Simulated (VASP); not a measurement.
# TiPb3 under several levels and settings, part 3 of 4

How do the results for TiPb3 move with the method? The cell is invented: it takes the structure of COD entry 1537623, Pb (space group 194 there), with some of its atoms replaced by other elements, volume scaled by an estimate. It may not be a known or stable phase. Left out of this account: 1 further run (bands with r2SCAN + SOC: it ended without a result to show).

VASP 6.6.1, plane waves and PAW; the level of theory is named at each step.

So far, pressure (GPa): step 2 (relaxation of the start cell) -0.0204; step 3 (second relaxation) 0.0550.

## Step 6: Relaxing cell and atoms (r2SCAN, through ASE)

This step: r2SCAN, spin-polarised from a ferromagnetic start; plane waves and PAW (Pb_d, Ti_pv); invented cell (VASP 6.6.1).

The start need not lie at this functional's minimum. ISIF = 3 frees volume, shape and positions, and EDIFFG sets the threshold on forces and stress at which the search stops.

The input, run.py:

```python
import numpy as np
from ase.calculators.vasp import Vasp
from ase.io import read

atoms = read('TiPb3.cif')

calc = Vasp(
    xc='r2scan',
    pp='PBE',
    prec='Accurate',
    encut=400,
    ediff=1e-06,
    nelm=100,
    ismear=0,
    sigma=0.05,
    lreal=False,
    algo='Normal',
    lasph=True,
    ispin=2,
    lmaxmix=4,
    lorbit=11,
    lwave=False,
    lcharg=False,
    kpar=2,
    ibrion=2,
    nsw=60,
    isif=3,
    ediffg=-0.01,
    pp_version='64',
    setups={'Pb': '_d', 'Ti': '_pv'},
    kpts=(7, 7, 2),
    gamma=True,
    txt='vasp.out',
    magmom=[0.0, 0.0, 0.0, -0.28],
)
atoms.calc = calc

print("energy (eV):", round(atoms.get_potential_energy(), 6))
print("Fermi level (eV):", round(calc.get_fermi_level(), 4))
print("forces (eV/A):")
print(np.round(atoms.get_forces(), 4))
print("stress (GPa, Voigt, tension positive):", np.round(atoms.get_stress() * 160.21766, 3))
print("magnetic moment (muB):", round(atoms.get_magnetic_moment(), 3))
print("cell (A, degrees):", np.round(atoms.cell.cellpar(), 4))
print("volume (A^3):", round(atoms.get_volume(), 4))
print("positions:")
print(np.round(atoms.get_scaled_positions(), 5))
```

The input, TiPb3.cif:

```cif
data_TiPb3
_cell_length_a 3.39679843
_cell_length_b 3.39679903
_cell_length_c 10.76158517
_cell_angle_alpha 90.00000000
_cell_angle_beta 90.00000000
_cell_angle_gamma 120.00000417
_space_group_name_H-M_alt 'P1'
_space_group_name_Hall 'P 1'
_space_group_IT_number 1
loop_
_space_group_symop_operation_xyz
'x,y,z'
loop_
_atom_site_label
_atom_site_type_symbol
_atom_site_symmetry_multiplicity
_atom_site_Wyckoff_symbol
_atom_site_fract_x
_atom_site_fract_y
_atom_site_fract_z
_atom_site_occupancy
Pb1 Pb 1 a 0.0000000000 0.0000000000 0.0000000000 1
Pb2 Pb 1 a 0.3333333300 0.6666666700 0.7195089383 1
Pb3 Pb 1 a 0.3333333300 0.6666666700 0.2804910617 1
Ti1 Ti 1 a 0.0000000000 0.0000000000 0.5000000000 1
```

PAW data sets: Pb_d and Ti_pv (PBE family, release 64).

Run with:

```console
> export ASE_VASP_COMMAND="mpirun -np 2 vasp_std"
> python run.py
```

Log:

```text
energy (eV): -181.197814
Fermi level (eV): 7.2319
forces (eV/A):
[[-0.      0.      0.    ]
 [ 0.     -0.      0.0618]
 [ 0.     -0.     -0.0618]
 [-0.      0.      0.    ]]
stress (GPa, Voigt, tension positive): [-0.848 -0.848 -1.41   0.     0.     0.   ]
magnetic moment (muB): -0.934
cell (A, degrees): [  3.363    3.363   10.8417  90.      90.     120.    ]
volume (A^3): 106.1915
positions:
[[0.      0.      1.     ]
 [0.33333 0.66667 0.71504]
 [0.33333 0.66667 0.28496]
 [0.      0.      0.5    ]]
```

Wall time 10 min (2 MPI ranks of Intel Xeon 6975P-C (Granite Rapids), shared host); peak memory 0.53 GiB.

ASE turned this into the INCAR:

```
ENCUT = 400.000000
SIGMA = 0.050000
EDIFF = 1.00e-06
EDIFFG = -1.00e-02
ALGO = Normal
METAGGA = R2SCAN
PREC = Accurate
IBRION = 2
ISIF = 3
ISMEAR = 0
ISPIN = 2
KPAR = 2
LMAXMIX = 4
LORBIT = 11
NELM = 100
NSW = 60
MAGMOM = 3*0.0000 1*-0.2800
LASPH = .TRUE.
LCHARG = .FALSE.
LWAVE = .FALSE.
LREAL = .FALSE.
```

ASE turned this into the KPOINTS:

```
KPOINTS created by Atomic Simulation Environment
0
Gamma
7 7 2
0 0 0
```

VASP's own log, vasp.out:

```text
[banner, memory and clock lines left out]
running    2 mpi-ranks, on    1 nodes
[...]
[... a notice as in an earlier step ...]

 LDA part: xc-table for (None), standard interpolation
 POSCAR, INCAR and KPOINTS ok, starting setup
[...]
entering main loop
       N       E                     dE             d eps       ncg     rms          rms(c)
DAV:   1     0.416045870366E+03    0.41605E+03   -0.22930E+04  1984   0.171E+03
DAV:   2    -0.143093570571E+03   -0.55914E+03   -0.55400E+03  1984   0.513E+02
DAV:   3    -0.193276548661E+03   -0.50183E+02   -0.49514E+02  2370   0.197E+02
DAV:   4    -0.195260644716E+03   -0.19841E+01   -0.19753E+01  2383   0.469E+01
[...]
DAV:  20    -0.181183123933E+03   -0.30841E-05   -0.73714E-06  1872   0.110E-02    0.264E-03
DAV:  21    -0.181183125224E+03   -0.12906E-05   -0.13015E-06  1388   0.639E-03    0.180E-03
DAV:  22    -0.181183125480E+03   -0.25659E-06   -0.40489E-07  1111   0.399E-03
   1 F= -.18118313E+03 E0= -.18118079E+03  d E =-.181183E+03  mag=    -0.5415
[... from here on, the cycles between the ionic steps are left out ...]
   2 F= -.18118914E+03 E0= -.18118702E+03  d E =-.601434E-02  mag=    -0.5380
   3 F= -.18119038E+03 E0= -.18118824E+03  d E =-.725491E-02  mag=    -0.5380
   4 F= -.18119038E+03 E0= -.18118824E+03  d E =-.725239E-02  mag=    -0.5379
   5 F= -.18119062E+03 E0= -.18118838E+03  d E =-.239947E-03  mag=    -0.5426
   6 F= -.18119116E+03 E0= -.18118854E+03  d E =-.784527E-03  mag=    -0.5864
   7 F= -.18119217E+03 E0= -.18118945E+03  d E =-.179316E-02  mag=    -0.6645
   8 F= -.18119099E+03 E0= -.18118871E+03  d E =-.616158E-03  mag=    -0.7128
[...]
hard stop encountered!  aborting job ...
[...]
soft stop encountered!  aborting job ...
   9 F= -.18120127E+03 E0= -.18119781E+03  d E =-.691212E-02  mag=    -0.9680
 deleting file STOPCAR
```

The run was stopped at its time limit, by a STOPCAR file.

By then 8 ionic steps had been finished.

More ranks or a longer limit would be the way on, or going on from the last geometry.

## Step 7: Self-consistent run (PBE + SOC, through ASE)

This step: PBE, spin-orbit coupling, spin-polarised from a ferromagnetic start; plane waves and PAW (Pb_d, Ti_sv); invented cell (VASP 6.6.1).

A single point gives energy, forces and stress at these settings. Spin-orbit coupling needs spinors and the noncollinear program, where each band holds one electron.

The input, run.py:

```python
import numpy as np
from ase.calculators.vasp import Vasp
from ase.io import read
from ase.dft.bandgap import bandgap

atoms = read('TiPb3.cif')

calc = Vasp(
    xc='pbe',
    pp='PBE',
    prec='Accurate',
    encut=400,
    ediff=1e-06,
    nelm=100,
    ismear=1,
    sigma=0.1,
    lreal=False,
    algo='Normal',
    lnoncollinear=True,
    nbands=66,
    gga_compat=False,
    lasph=True,
    lsorbit=True,
    lorbmom=True,
    isym=-1,
    lmaxmix=4,
    lorbit=11,
    lwave=False,
    lcharg=False,
    kpar=2,
    isif=2,
    pp_version='64',
    setups={'Pb': '_d', 'Ti': '_sv'},
    kpts=(5, 5, 2),
    gamma=True,
    txt='vasp.out',
    custom={'MAGMOM': '0 0 0 0 0 0 0 0 0 0 0 1'},
)
atoms.calc = calc

print("energy (eV):", round(atoms.get_potential_energy(), 6))
print("Fermi level (eV):", round(calc.get_fermi_level(), 4))
print("forces (eV/A):")
print(np.round(atoms.get_forces(), 4))
print("stress (GPa, Voigt, tension positive):", np.round(atoms.get_stress() * 160.21766, 3))
gap, p1, p2 = bandgap(calc, direct=False)
print("gap on the mesh (eV):", round(gap, 4))
```

TiPb3.cif is that of step 6.

Potentials, in the order of the species: Pb_d and Ti_sv (PBE family, release 64).

Run with:

```console
> export ASE_VASP_COMMAND="mpirun -np 2 vasp_ncl"
> python run.py
```

Log:

```text
energy (eV): -19.437575
Fermi level (eV): 7.4322
forces (eV/A):
[[ 0.      0.     -0.    ]
 [ 0.     -0.     -0.0308]
 [ 0.      0.      0.0308]
 [-0.     -0.      0.    ]]
stress (GPa, Voigt, tension positive): [-0.981 -0.981  0.978 -0.     0.     0.   ]
gap on the mesh (eV): 0.0
```

Run time: 2.9 min. Hardware: 2 MPI ranks; peak memory 1.1 GiB.

The INCAR that ASE wrote:

```
ENCUT = 400.000000
SIGMA = 0.100000
EDIFF = 1.00e-06
ALGO = Normal
GGA = PE
PREC = Accurate
ISIF = 2
ISMEAR = 1
ISYM = -1
KPAR = 2
LMAXMIX = 4
LORBIT = 11
NBANDS = 66
NELM = 100
LASPH = .TRUE.
LCHARG = .FALSE.
LWAVE = .FALSE.
LSORBIT = .TRUE.
LNONCOLLINEAR = .TRUE.
GGA_COMPAT = .FALSE.
LORBMOM = .TRUE.
LREAL = .FALSE.
MAGMOM = 0 0 0 0 0 0 0 0 0 0 0 1  # <Custom ASE key>
```

ASE turned this into the KPOINTS:

```
KPOINTS created by Atomic Simulation Environment
0
Gamma
5 5 2
0 0 0
```

VASP's own log, vasp.out:

```text
[... set-up lines as in an earlier step ...]
 entering main loop
       N       E                     dE             d eps       ncg     rms          rms(c)
DAV:   1     0.694992435116E+03    0.69499E+03   -0.22460E+04  6600   0.172E+03
DAV:   2     0.699373240907E+02   -0.62506E+03   -0.61314E+03  6600   0.538E+02
DAV:   3    -0.128031411887E+02   -0.82740E+02   -0.79831E+02  8420   0.236E+02
DAV:   4    -0.203495153213E+02   -0.75464E+01   -0.73473E+01  9400   0.647E+01
DAV:   5    -0.209971859180E+02   -0.64767E+00   -0.64537E+00 10544   0.134E+01    0.920E+00
DAV:   6    -0.217772288201E+02   -0.78004E+00   -0.23117E+01  9582   0.207E+01    0.125E+01
DAV:   7    -0.195015533774E+02    0.22757E+01   -0.12215E+01  9734   0.209E+01    0.289E+00
DAV:   8    -0.194612273689E+02    0.40326E-01   -0.11817E+00  7696   0.632E+00    0.132E+00
DAV:   9    -0.194529384170E+02    0.82890E-02   -0.50454E-01  9110   0.346E+00    0.130E+00
DAV:  10    -0.194375698207E+02    0.15369E-01   -0.82577E-02  8040   0.189E+00    0.489E-01
DAV:  11    -0.194376262333E+02   -0.56413E-04   -0.18186E-02  9462   0.745E-01    0.155E-01
DAV:  12    -0.194375680941E+02    0.58139E-04   -0.50084E-03  8028   0.446E-01    0.799E-02
DAV:  13    -0.194374788256E+02    0.89268E-04   -0.10839E-03  7852   0.196E-01    0.428E-02
DAV:  14    -0.194374821837E+02   -0.33581E-05   -0.85095E-04  7090   0.137E-01    0.226E-02
DAV:  15    -0.194374752413E+02    0.69424E-05   -0.82021E-04  7366   0.124E-01    0.120E-02
DAV:  16    -0.194374532478E+02    0.21993E-04   -0.38288E-04  6996   0.840E-02    0.710E-03
DAV:  17    -0.194374533833E+02   -0.13549E-06   -0.15572E-04  6640   0.566E-02    0.558E-03
DAV:  18    -0.194374494002E+02    0.39831E-05   -0.11288E-04  6548   0.449E-02    0.424E-03
DAV:  19    -0.194374474471E+02    0.19531E-05   -0.43026E-05  6646   0.289E-02    0.276E-03
DAV:  20    -0.194374479830E+02   -0.53592E-06   -0.26737E-05  6624   0.243E-02    0.253E-03
DAV:  21    -0.194374473914E+02    0.59162E-06   -0.19007E-05  6500   0.193E-02    0.185E-03
DAV:  22    -0.194374470996E+02    0.29176E-06   -0.13772E-05  6332   0.165E-02    0.130E-03
DAV:  23    -0.194374472277E+02   -0.12807E-06   -0.81962E-06  5740   0.131E-02
   1 F= -.19437447E+02 E0= -.19437575E+02  d E =0.382961E-03  mag=     0.0000     0.0005     0.6712
```

Parts of OUTCAR (step 7):

```text
   k-points           NKPTS =     50   k-points in BZ     NKDIM =     50   number of bands    NBANDS=     66

   NELECT =      54.0000    total number of electrons

 E-fermi :   7.4322

 k-point     1 :       0.0000    0.0000    0.0000
  band No.  band energies     occupation
    ...
     45       3.7182      1.00000
     46       3.8990      1.00000
     47       3.9003      1.00000
     48       3.9357      1.00000
     49       6.9661      1.00000
     50       7.5758     -0.03038
     51       7.6522     -0.00398
     52       7.6609     -0.00285
     53       8.1942     -0.00000
     54       8.1954     -0.00000
    ...

  Total        0.6581545      0.6581252     -0.6562463     -0.0000354      0.0000113     -0.0000011
  in kB        9.8060008      9.8055653     -9.7775699     -0.0005278      0.0001684     -0.0000161
  external PRESSURE =       3.2779987 kB  Pullay stress =       0.0000000 kB

 POSITION                                       TOTAL-FORCE (eV/Angst)
 -----------------------------------------------------------------------------------
      0.00000      0.00000      0.00000         0.000003      0.000002     -0.000000
     -0.00000      1.96114      7.74306         0.000001     -0.000001     -0.030777
     -0.00000      1.96114      3.01853         0.000003      0.000002      0.030774
      0.00000      0.00000      5.38079        -0.000007     -0.000002      0.000003
 -----------------------------------------------------------------------------------
    total drift:                               -0.000005     -0.000000      0.000006

  FREE ENERGIE OF THE ION-ELECTRON SYSTEM (eV)
  ---------------------------------------------------
  free  energy   TOTEN  =       -19.4374472277 eV

  energy  without entropy=      -19.4378301891  energy(sigma->0) =      -19.43757488

 orbital moment (x)

 # of ion     p       d       tot
 ----------------------------------------
  1        -0.000   0.000  -0.000
  2         0.000  -0.000  -0.000
  3        -0.000   0.000  -0.000
  4        -0.000  -0.000  -0.000
 ----------------------------------------
           -0.000  -0.000  -0.000

 orbital moment (y)

 # of ion     p       d       tot
 ----------------------------------------
  1        -0.000   0.000  -0.000
  2         0.000   0.000   0.000
  3        -0.000   0.000  -0.000
  4         0.000  -0.000  -0.000
 ----------------------------------------
           -0.000  -0.000  -0.000

 orbital moment (z)

 # of ion     p       d       tot
 ----------------------------------------
  1        -0.006   0.000  -0.005
  2         0.002   0.000   0.002
  3         0.002   0.000   0.002
  4        -0.000  -0.008  -0.008
 ----------------------------------------
           -0.003  -0.008  -0.010

 Spin-Orbit-Coupling matrix elements
 Ion:    1  E_soc:     -1.1584738
 Ion:    2  E_soc:     -1.1070920
 Ion:    3  E_soc:     -1.1070914
 Ion:    4  E_soc:     -0.0138922

 magnetization (x)
# of ion       s       p       d       tot
------------------------------------------
    1       -0.000  -0.000   0.000  -0.000
    2       -0.000   0.000  -0.000   0.000
    3        0.000  -0.000  -0.000   0.000
    4        0.000   0.000   0.000   0.000
--------------------------------------------------
tot          0.000   0.000   0.000   0.000

 magnetization (y)
# of ion       s       p       d       tot
------------------------------------------
    1        0.000  -0.000  -0.000  -0.000
    2        0.000  -0.000   0.000  -0.000
    3        0.000  -0.000   0.000  -0.000
    4        0.000   0.000   0.000   0.000
--------------------------------------------------
tot          0.000  -0.000   0.000   0.000

 magnetization (z)
# of ion       s       p       d       tot
------------------------------------------
    1        0.000  -0.016  -0.001  -0.016
    2       -0.002  -0.008   0.002  -0.008
    3       -0.002  -0.008   0.002  -0.008
    4        0.004   0.009   0.543   0.556
--------------------------------------------------
tot          0.002  -0.023   0.546   0.525

[... 3 parts as in an earlier step ...]

[... 10 further parts left out ...]
```

LASPH is switched on together with spin-orbit coupling, so the change from the scalar run holds both.

This step gave:

```yaml
scf_cycles: 23
bands: 66
irreducible_k_points: 50
free_energy_toten: -19.44 eV
energy_at_zero_smearing: -19.44 eV
fermi_energy: 7.432 eV
pressure: 0.3278 GPa
moment_of_the_cell_from_the_last_line_of_the_log: 2.35e-5, 5.00e-4, 0.6714 μB
```

Spin moment in the PAW sphere by atom:

| atom | x (μB) | y (μB) | z (μB) | size |
| --- | --- | --- | --- | --- |
| Pb1 | 0.000 | 0.000 | -0.016 | 0.016 |
| Pb2 | 0.000 | 0.000 | -0.008 | 0.008 |
| Pb3 | 0.000 | 0.000 | -0.008 | 0.008 |
| Ti4 | 0.000 | 0.000 | 0.556 | 0.556 |

Orbital moment by atom:

| atom | x (μB) | y (μB) | z (μB) | size |
| --- | --- | --- | --- | --- |
| Pb1 | 0.0000 | 0.0000 | -0.0050 | 0.0050 |
| Pb2 | 0.0000 | 0.0000 | 0.0020 | 0.0020 |
| Pb3 | 0.0000 | 0.0000 | 0.0020 | 0.0020 |
| Ti4 | 0.0000 | 0.0000 | -0.0080 | 0.0080 |

On-site spin-orbit energy by atom:

| atom | on-site spin-orbit energy (eV) |
| --- | --- |
| Pb1 | -1.16 |
| Pb2 | -1.11 |
| Pb3 | -1.11 |
| Ti4 | -0.01 |

At these settings, which differ from those of the relaxation, the cell is under a pressure of 0.3 GPa.

(Part 3 of 4 ends here.)

[Lines on the potential files, build, host, timing and source positions are cut from VASP's logs without a mark.]

[Logs are printed without paths, hosts, clocks, repeated set-up lines and the standing remarks that a program may print on its own settings, such as how far it seeks lower states.]

[Hosts, paths, dates, database ids (printed as entryN), source tags and the programs' standing remarks are cut or masked in the printed files.]

[A measured line is paired with the nearest computed mode of its activity, which favours agreement.]

[In band tables of VASP the shares of atoms and orbitals are scaled to a sum of 1 inside the atoms' spheres.]
